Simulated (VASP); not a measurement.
# CsI: the relaxed cell at several levels of theory, part 2 of 2

Which functional gives which lattice for CsI? The starting structure is a measured crystal structure from the Crystallography Open Database.

VASP 6.6.1.

Results so far: PBEsol 46.00 Å³ an atom; LDA 42.80 Å³ an atom; PBE 50.86 Å³ an atom; PBEsol + D3(BJ) 42.57 Å³ an atom.

## (6) Relaxation with r2SCAN

Level of this step: r2SCAN; plane waves and PAW (Cs_sv, I) (VASP).

r2SCAN adds the kinetic-energy density, costs more than a GGA and is run with LASPH. This run starts from the cell of an earlier relaxation, which isn't shown; the restart sets up the plane waves anew.

Contents of INCAR:

```
SYSTEM = CsI
PREC = Accurate
ENCUT = 450
EDIFF = 1E-06
NELM = 100
ISMEAR = 0
SIGMA = 0.03
LREAL = .FALSE.
ALGO = Normal
METAGGA = R2SCAN
LASPH = .TRUE.
NBANDS = 14
LORBIT = 11
LWAVE = .FALSE.
LCHARG = .FALSE.
KPAR = 2
IBRION = 2
NSW = 50
ISIF = 3
EDIFFG = -0.01
```

Contents of POSCAR:

```
CsI
1.0
    4.6138442918      0.0000000000      0.0000000000
    0.0000000000      4.6138442918      0.0000000000
    0.0000000000      0.0000000000      4.6138442918
Cs I
1 1
Direct
    0.0000000000      0.0000000000      0.0000000000
    0.5000000000      0.5000000000      0.5000000000
```

Contents of KPOINTS:

```
Automatic mesh
0
Gamma
6 6 6
0 0 0
```

Potentials, in the order of the species: Cs_sv and I (PBE family, release 64).

Command:

```console
$ mpirun -np 2 vasp_std
```

What it wrote:

```text
[banner, memory and clock lines left out]
running    2 mpi-ranks, on    1 nodes
[...]
[... a notice as in an earlier step ...]

 LDA part: xc-table for (None), standard interpolation
 POSCAR, INCAR and KPOINTS ok, starting setup
[...]
entering main loop
       N       E                     dE             d eps       ncg     rms          rms(c)
DAV:   1     0.334057736759E+02    0.33406E+02   -0.57481E+03   560   0.859E+02
DAV:   2    -0.494294490665E+02   -0.82835E+02   -0.76952E+02   826   0.146E+02
DAV:   3    -0.562086198408E+02   -0.67792E+01   -0.67455E+01   746   0.458E+01
DAV:   4    -0.562973984973E+02   -0.88779E-01   -0.88771E-01   690   0.638E+00
[...]
DAV:  10    -0.531242630173E+02    0.34180E-03   -0.16331E-03   692   0.221E-01    0.681E-02
DAV:  11    -0.531243919780E+02   -0.12896E-03   -0.23316E-04   596   0.125E-01    0.308E-02
DAV:  12    -0.531243922067E+02   -0.22867E-06   -0.27387E-06   696   0.125E-02
   1 F= -.53124392E+02 E0= -.53124392E+02  d E =-.531244E+02
[...]
reached required accuracy - stopping structural energy minimisation
```

Elapsed: 21 s, on 2 MPI ranks of Intel Xeon Platinum 8488C (Sapphire Rapids), shared host; peak memory 0.37 GiB; 35 s of CPU time.

Parts of OUTCAR (step 6):

```text
  Total        0.0022251      0.0022251      0.0022251     -0.0000000      0.0000000      0.0000000
  in kB        0.0362964      0.0362964      0.0362964     -0.0000000      0.0000000      0.0000000
  external PRESSURE =       0.0362964 kB  Pullay stress =       0.0000000 kB

 POSITION                                       TOTAL-FORCE (eV/Angst)
 -----------------------------------------------------------------------------------
      0.00000      0.00000      0.00000         0.000000      0.000000      0.000000
      2.30692      2.30692      2.30692         0.000000      0.000000      0.000000
 -----------------------------------------------------------------------------------
    total drift:                                0.000000      0.000000     -0.000000

  FREE ENERGIE OF THE ION-ELECTRON SYSTEM (eV)
  ---------------------------------------------------
  free  energy   TOTEN  =       -53.1243922067 eV

  energy  without entropy=      -53.1243922067  energy(sigma->0) =      -53.12439221

[... 2 parts as in an earlier step ...]

[... 2 further parts left out ...]
[key lines of the parts left out:]
E-fermi :   0.4696
```

With r2SCAN the relaxed cell holds 49.109 Å³ an atom, +3.13 % against the measured cell, with a = 4.614 Å. That is +6.76 % from PBEsol.

## (7) Relaxation with r2SCAN + rVV10

rVV10 adds a nonlocal correlation energy for dispersion.

INCAR: that of step 6 with these lines changed.

```diff
@@ -10,2 +10,6 @@
 METAGGA = R2SCAN
+LUSE_VDW = .TRUE.
+IVDW_NL = 2
+BPARAM = 11.95
+CPARAM = 0.0093
 LASPH = .TRUE.
```

Contents of POSCAR:

```
CsI
1.0
    4.5667000000      0.0000000000      0.0000000000
    0.0000000000      4.5667000000      0.0000000000
    0.0000000000      0.0000000000      4.5667000000
Cs I
1 1
Direct
    0.0000000000      0.0000000000      0.0000000000
    0.5000000000      0.5000000000      0.5000000000
```

KPOINTS is that of step 6.

Command:

```console
$ mpirun -np 2 vasp_std
```

What it wrote:

```text
[banner, memory and clock lines left out]
running    2 mpi-ranks, on    1 nodes
[...]
|                                                                             |
|               ----> ADVICE to this user running VASP <----                  |
|                                                                             |
|     You have switched on vdW-DFT.                                           |
|     This routine was written and supplied by Jiri Klimes. We recommend      |
|     that you carefully read and cite the following publications:            |
|       J. Klimes, D.R. Bowler, A. Michelides                                 |
|          J. Phys.: Cond Matt. 22 022201 (2010)                              |
|       J. Klimes, D.R. Bowler, A. Michelides                                 |
|          Phys. Rev. B. 83, 195131 (2011)                                    |
|     and references therein.                                                 |
|                                                                             |

[...]
DAV:   9    -0.525057734074E+02   -0.19102E-02   -0.32000E-03   584   0.488E-01    0.981E-02
Total rVV10 correction in eV:      0.6129614    22.9588999
Total rVV10 correction in eV:      0.6129614    22.9588999
DAV:  10    -0.525053749773E+02    0.39843E-03   -0.14109E-03   680   0.212E-01    0.634E-02
Total rVV10 correction in eV:      0.6134362    22.9588999
Total rVV10 correction in eV:      0.6134362    22.9588999
DAV:  11    -0.525054829866E+02   -0.10801E-03   -0.22098E-04   608   0.122E-01    0.213E-02
Total rVV10 correction in eV:      0.6134041    22.9588999
Total rVV10 correction in eV:      0.6134041    22.9588999
DAV:  12    -0.525054827002E+02    0.28637E-06   -0.28296E-06   732   0.124E-02
Total rVV10 correction in eV:      0.6134368    22.9588999
Total rVV10 correction in eV:      0.6134368    22.9588999
Total rVV10 correction in eV:      0.6134257    22.9588999
Total rVV10 correction in eV:      0.6134257    22.9588999
   1 F= -.52505483E+02 E0= -.52505483E+02  d E =-.525055E+02
[... from here on, the cycles between the ionic steps are left out ...]
   2 F= -.52506037E+02 E0= -.52506037E+02  d E =-.554722E-03
   3 F= -.52506093E+02 E0= -.52506093E+02  d E =-.610425E-03
   4 F= -.52506153E+02 E0= -.52506153E+02  d E =-.670789E-03
[...]
reached required accuracy - stopping structural energy minimisation
```

The job ended after 2.4 min (2 MPI ranks; peak memory 0.64 GiB).

Parts of OUTCAR (step 7):

```text
  Total       -0.0048175     -0.0048175     -0.0048175      0.0000000     -0.0000000      0.0000000
  in kB       -0.0819727     -0.0819727     -0.0819727      0.0000000     -0.0000000      0.0000000
  external PRESSURE =      -0.0819727 kB  Pullay stress =       0.0000000 kB

 POSITION                                       TOTAL-FORCE (eV/Angst)
 -----------------------------------------------------------------------------------
      0.00000      0.00000      0.00000         0.000000      0.000000      0.000000
      2.27470      2.27470      2.27470        -0.000000      0.000000      0.000000
 -----------------------------------------------------------------------------------
    total drift:                               -0.000000      0.000000     -0.000000

  FREE ENERGIE OF THE ION-ELECTRON SYSTEM (eV)
  ---------------------------------------------------
  free  energy   TOTEN  =       -52.5061534892 eV

  energy  without entropy=      -52.5061534892  energy(sigma->0) =      -52.50615349

[... 2 parts as in an earlier step ...]

[... 2 further parts left out ...]
[key lines of the parts left out:]
E-fermi :   0.7673
```

With r2SCAN + rVV10 the relaxed cell holds 47.080 Å³ an atom, -1.13 % against the measured cell, with a = 4.549 Å. That is +2.35 % from PBEsol.

## (8) Relaxation with optB86b-vdW

optB86b-vdW pairs nonlocal correlation with a less repulsive exchange of B86b form.

INCAR: that of step 7 with these lines changed.

```diff
@@ -9,7 +9,7 @@
 ALGO = Normal
-METAGGA = R2SCAN
+GGA = MK
+AGGAC = 0
 LUSE_VDW = .TRUE.
-IVDW_NL = 2
-BPARAM = 11.95
-CPARAM = 0.0093
+PARAM1 = 0.1234
+PARAM2 = 1
 LASPH = .TRUE.
```

POSCAR is that of step 7.

KPOINTS is that of step 7.

Command:

```console
$ mpirun -np 2 vasp_std
```

What it wrote:

```text
[banner, memory and clock lines left out]
running    2 mpi-ranks, on    1 nodes
[...]
[... a notice as in an earlier step ...]

 [... a notice as in an earlier step ...]

 LDA part: xc-table for (Slater+PW92), standard interpolation
 POSCAR, INCAR and KPOINTS ok, starting setup
[...]
entering main loop
       N       E                     dE             d eps       ncg     rms          rms(c)
DAV:   1     0.890678477538E+02    0.89068E+02   -0.55620E+03   560   0.836E+02
DAV:   2     0.581687381595E+01   -0.83251E+02   -0.76245E+02   828   0.142E+02
DAV:   3    -0.935080651501E+00   -0.67520E+01   -0.67222E+01   752   0.455E+01
DAV:   4    -0.102501381096E+01   -0.89933E-01   -0.89925E-01   698   0.654E+00
[...]
DAV:  11    -0.885012659081E+00    0.36356E-05   -0.28370E-05   710   0.259E-02    0.777E-03
DAV:  12    -0.885013933529E+00   -0.12744E-05   -0.35256E-06   606   0.127E-02    0.359E-03
DAV:  13    -0.885013889382E+00    0.44147E-07   -0.22307E-07   376   0.290E-03
[...]
DAV:   9    -0.886755015254E+00    0.24172E-05   -0.47161E-07   316   0.423E-03    0.740E-03
DAV:  10    -0.886754652302E+00    0.36295E-06   -0.45603E-08   310   0.155E-03
   2 F= -.88675465E+00 E0= -.88675465E+00  d E =-.174076E-02
 trial-energy change:   -0.001741  1 .order   -0.001728   -0.002388   -0.001068
 step:   1.7368(harm=  1.8097)  dis= 0.00000  next Energy=    -0.887153 (dE=-0.214E-02)
[...]
N       E                     dE             d eps       ncg     rms          rms(c)
DAV:   1    -0.895492336629E+00   -0.87373E-02   -0.14225E-01   590   0.195E+00    0.401E-01
DAV:   2    -0.888986895159E+00    0.65054E-02   -0.79815E-03   590   0.473E-01    0.181E-01
DAV:   3    -0.887185436180E+00    0.18015E-02   -0.54087E-03   590   0.369E-01    0.956E-02
DAV:   4    -0.887182769446E+00    0.26667E-05   -0.68417E-05   620   0.498E-02    0.944E-02
[...]
DAV:   8    -0.887174263551E+00    0.21132E-05   -0.21710E-07   298   0.398E-03    0.286E-02
DAV:   9    -0.887172660675E+00    0.16029E-05   -0.23144E-07   298   0.296E-03    0.458E-03
DAV:  10    -0.887172409609E+00    0.25107E-06   -0.22752E-08   298   0.109E-03
   3 F= -.88717241E+00 E0= -.88717241E+00  d E =-.215852E-02
[...]
reached required accuracy - stopping structural energy minimisation
```

It took 1.9 min on 2 MPI ranks; peak memory 0.77 GiB; 3.7 min of CPU time.

Parts of OUTCAR (step 8):

```text
  Total       -0.0038691     -0.0038691     -0.0038691      0.0000000      0.0000000      0.0000000
  in kB       -0.0665982     -0.0665982     -0.0665982      0.0000000      0.0000000      0.0000000
  external PRESSURE =      -0.0665982 kB  Pullay stress =       0.0000000 kB

 POSITION                                       TOTAL-FORCE (eV/Angst)
 -----------------------------------------------------------------------------------
      0.00000      0.00000      0.00000        -0.000000      0.000000      0.000000
      2.26597      2.26597      2.26597         0.000000      0.000000      0.000000
 -----------------------------------------------------------------------------------
    total drift:                                0.000000      0.000000     -0.000000

  FREE ENERGIE OF THE ION-ELECTRON SYSTEM (eV)
  ---------------------------------------------------
  free  energy   TOTEN  =        -0.8871724096 eV

  energy  without entropy=       -0.8871724096  energy(sigma->0) =       -0.88717241

[... 2 parts as in an earlier step ...]

[... 2 further parts left out ...]
[key lines of the parts left out:]
E-fermi :   1.0512
```

With optB86b-vdW the relaxed cell holds 46.540 Å³ an atom, -2.27 % against the measured cell, with a = 4.532 Å. That is +1.18 % from PBEsol.

## (9) Relaxation with AM05

AM05 is built from the electron gas and the surface model, and does well on lattice constants. This run starts from the cell of an earlier relaxation, which isn't shown; the restart sets up the plane waves anew.

INCAR: that of step 8 with these lines changed.

```diff
@@ -9,8 +9,3 @@
 ALGO = Normal
-GGA = MK
-AGGAC = 0
-LUSE_VDW = .TRUE.
-PARAM1 = 0.1234
-PARAM2 = 1
-LASPH = .TRUE.
+GGA = AM
 NBANDS = 14
```

Contents of POSCAR:

```
CsI
1.0
    4.6227535167      0.0000000000      0.0000000000
    0.0000000000      4.6227535167      0.0000000000
    0.0000000000      0.0000000000      4.6227535167
Cs I
1 1
Direct
    0.0000000000      0.0000000000      0.0000000000
    0.5000000000      0.5000000000      0.5000000000
```

KPOINTS is that of step 8.

Command:

```console
$ mpirun -np 2 vasp_std
```

What it wrote:

```text
[... set-up lines as in an earlier step ...]
 entering main loop
       N       E                     dE             d eps       ncg     rms          rms(c)
DAV:   1     0.824145394402E+02    0.82415E+02   -0.55936E+03   560   0.831E+02
DAV:   2     0.154329081917E+01   -0.80871E+02   -0.75847E+02   774   0.141E+02
DAV:   3    -0.540849453839E+01   -0.69518E+01   -0.69377E+01   764   0.469E+01
DAV:   4    -0.549955621361E+01   -0.91062E-01   -0.91055E-01   688   0.667E+00
[...]
DAV:  12    -0.535399471655E+01   -0.27000E-05   -0.16561E-06   590   0.971E-03    0.162E-02
DAV:  13    -0.535399613621E+01   -0.14197E-05   -0.59539E-06   608   0.158E-02    0.416E-03
DAV:  14    -0.535399607770E+01    0.58509E-07   -0.90660E-08   400   0.200E-03
   1 F= -.53539961E+01 E0= -.53539961E+01  d E =-.535400E+01
[...]
reached required accuracy - stopping structural energy minimisation
```

Elapsed: 12 s, on 2 MPI ranks; peak memory 0.34 GiB.

OUTCAR, selected parts (step 9):

```text
  Total        0.0003860      0.0003860      0.0003860      0.0000000      0.0000000      0.0000000
  in kB        0.0062606      0.0062606      0.0062606      0.0000000      0.0000000      0.0000000
  external PRESSURE =       0.0062606 kB  Pullay stress =       0.0000000 kB

 POSITION                                       TOTAL-FORCE (eV/Angst)
 -----------------------------------------------------------------------------------
      0.00000      0.00000      0.00000         0.000000      0.000000      0.000000
      2.31138      2.31138      2.31138         0.000000      0.000000      0.000000
 -----------------------------------------------------------------------------------
    total drift:                                0.000000      0.000000     -0.000000

  FREE ENERGIE OF THE ION-ELECTRON SYSTEM (eV)
  ---------------------------------------------------
  free  energy   TOTEN  =        -5.3539960777 eV

  energy  without entropy=       -5.3539960777  energy(sigma->0) =       -5.35399608

[... 2 parts as in an earlier step ...]

[... 2 further parts left out ...]
[key lines of the parts left out:]
E-fermi :   0.7344
```

With AM05 the relaxed cell holds 49.394 Å³ an atom, +3.73 % against the measured cell, with a = 4.623 Å. That is +7.38 % from PBEsol.

## (10) All runs side by side

| level | volume (Å³/atom) | against the measured cell (%) | a (Å) | pressure left (GPa) | core minutes |
| --- | --- | --- | --- | --- | --- |
| PBEsol | 45.998 | -3.4 | 4.5143 | 0.0 | 0.92 |
| LDA | 42.805 | -10.11 | 4.4073 | 0.01 | 1.19 |
| PBE | 50.865 | 6.82 | 4.6682 | 0.01 | 1.17 |
| PBEsol + D3(BJ) | 42.569 | -10.6 | 4.3992 | 0.02 | 1.16 |
| r2SCAN | 49.109 | 3.13 | 4.6138 | 0.0 | 3.03 |
| r2SCAN + rVV10 | 47.08 | -1.13 | 4.5494 | -0.01 | 4.74 |
| optB86b-vdW | 46.54 | -2.27 | 4.5319 | -0.01 | 3.84 |
| AM05 | 49.394 | 3.73 | 4.6228 | 0.0 | 1.43 |

Core minutes are wall time times ranks, summed over the relaxations behind a row (those for a bulk modulus apart), on shared hosts.

## (11) Results

* volume, PBEsol: 46.00 Å³/atom
* volume, LDA: 42.80 Å³/atom
* volume, PBE: 50.86 Å³/atom
* volume, PBEsol + D3(BJ): 42.57 Å³/atom
* volume, r2SCAN: 49.11 Å³/atom
* volume, r2SCAN + rVV10: 47.08 Å³/atom
* volume, optB86b-vdW: 46.54 Å³/atom
* volume, AM05: 49.39 Å³/atom

What this shows: Across 8 levels the volume of CsI spans 19.5 %, from 42.57 Å³ an atom (PBEsol + D3(BJ)) to 50.86 Å³ (PBE). Against the measured volume of the starting structure, r2SCAN + rVV10 comes nearest (-1.1 %) and PBEsol + D3(BJ) lies farthest (-10.6 %). The measured cell holds zero-point expansion and, unless it was taken cold, thermal expansion, which the runs lack, so small differences decide nothing. Adding D3(BJ) to PBEsol changes the volume by -7.5 %. Adding rVV10 to r2SCAN changes the volume by -4.1 %. LASPH is on in some of these runs and off in others, which adds a little to the differences. All runs keep the symmetry of the start, so they can't find a distortion of lower symmetry. Further runs on this material are not shown.

[Lines on the potential files, build, host, timing and source positions are cut from VASP's logs without a mark.]

[Logs are printed without paths, hosts, clocks, repeated set-up lines and the standing remarks that a program may print on its own settings, such as how far it seeks lower states.]

[Hosts, paths, dates, database ids (printed as entryN), source tags and the programs' standing remarks are cut or masked in the printed files.]
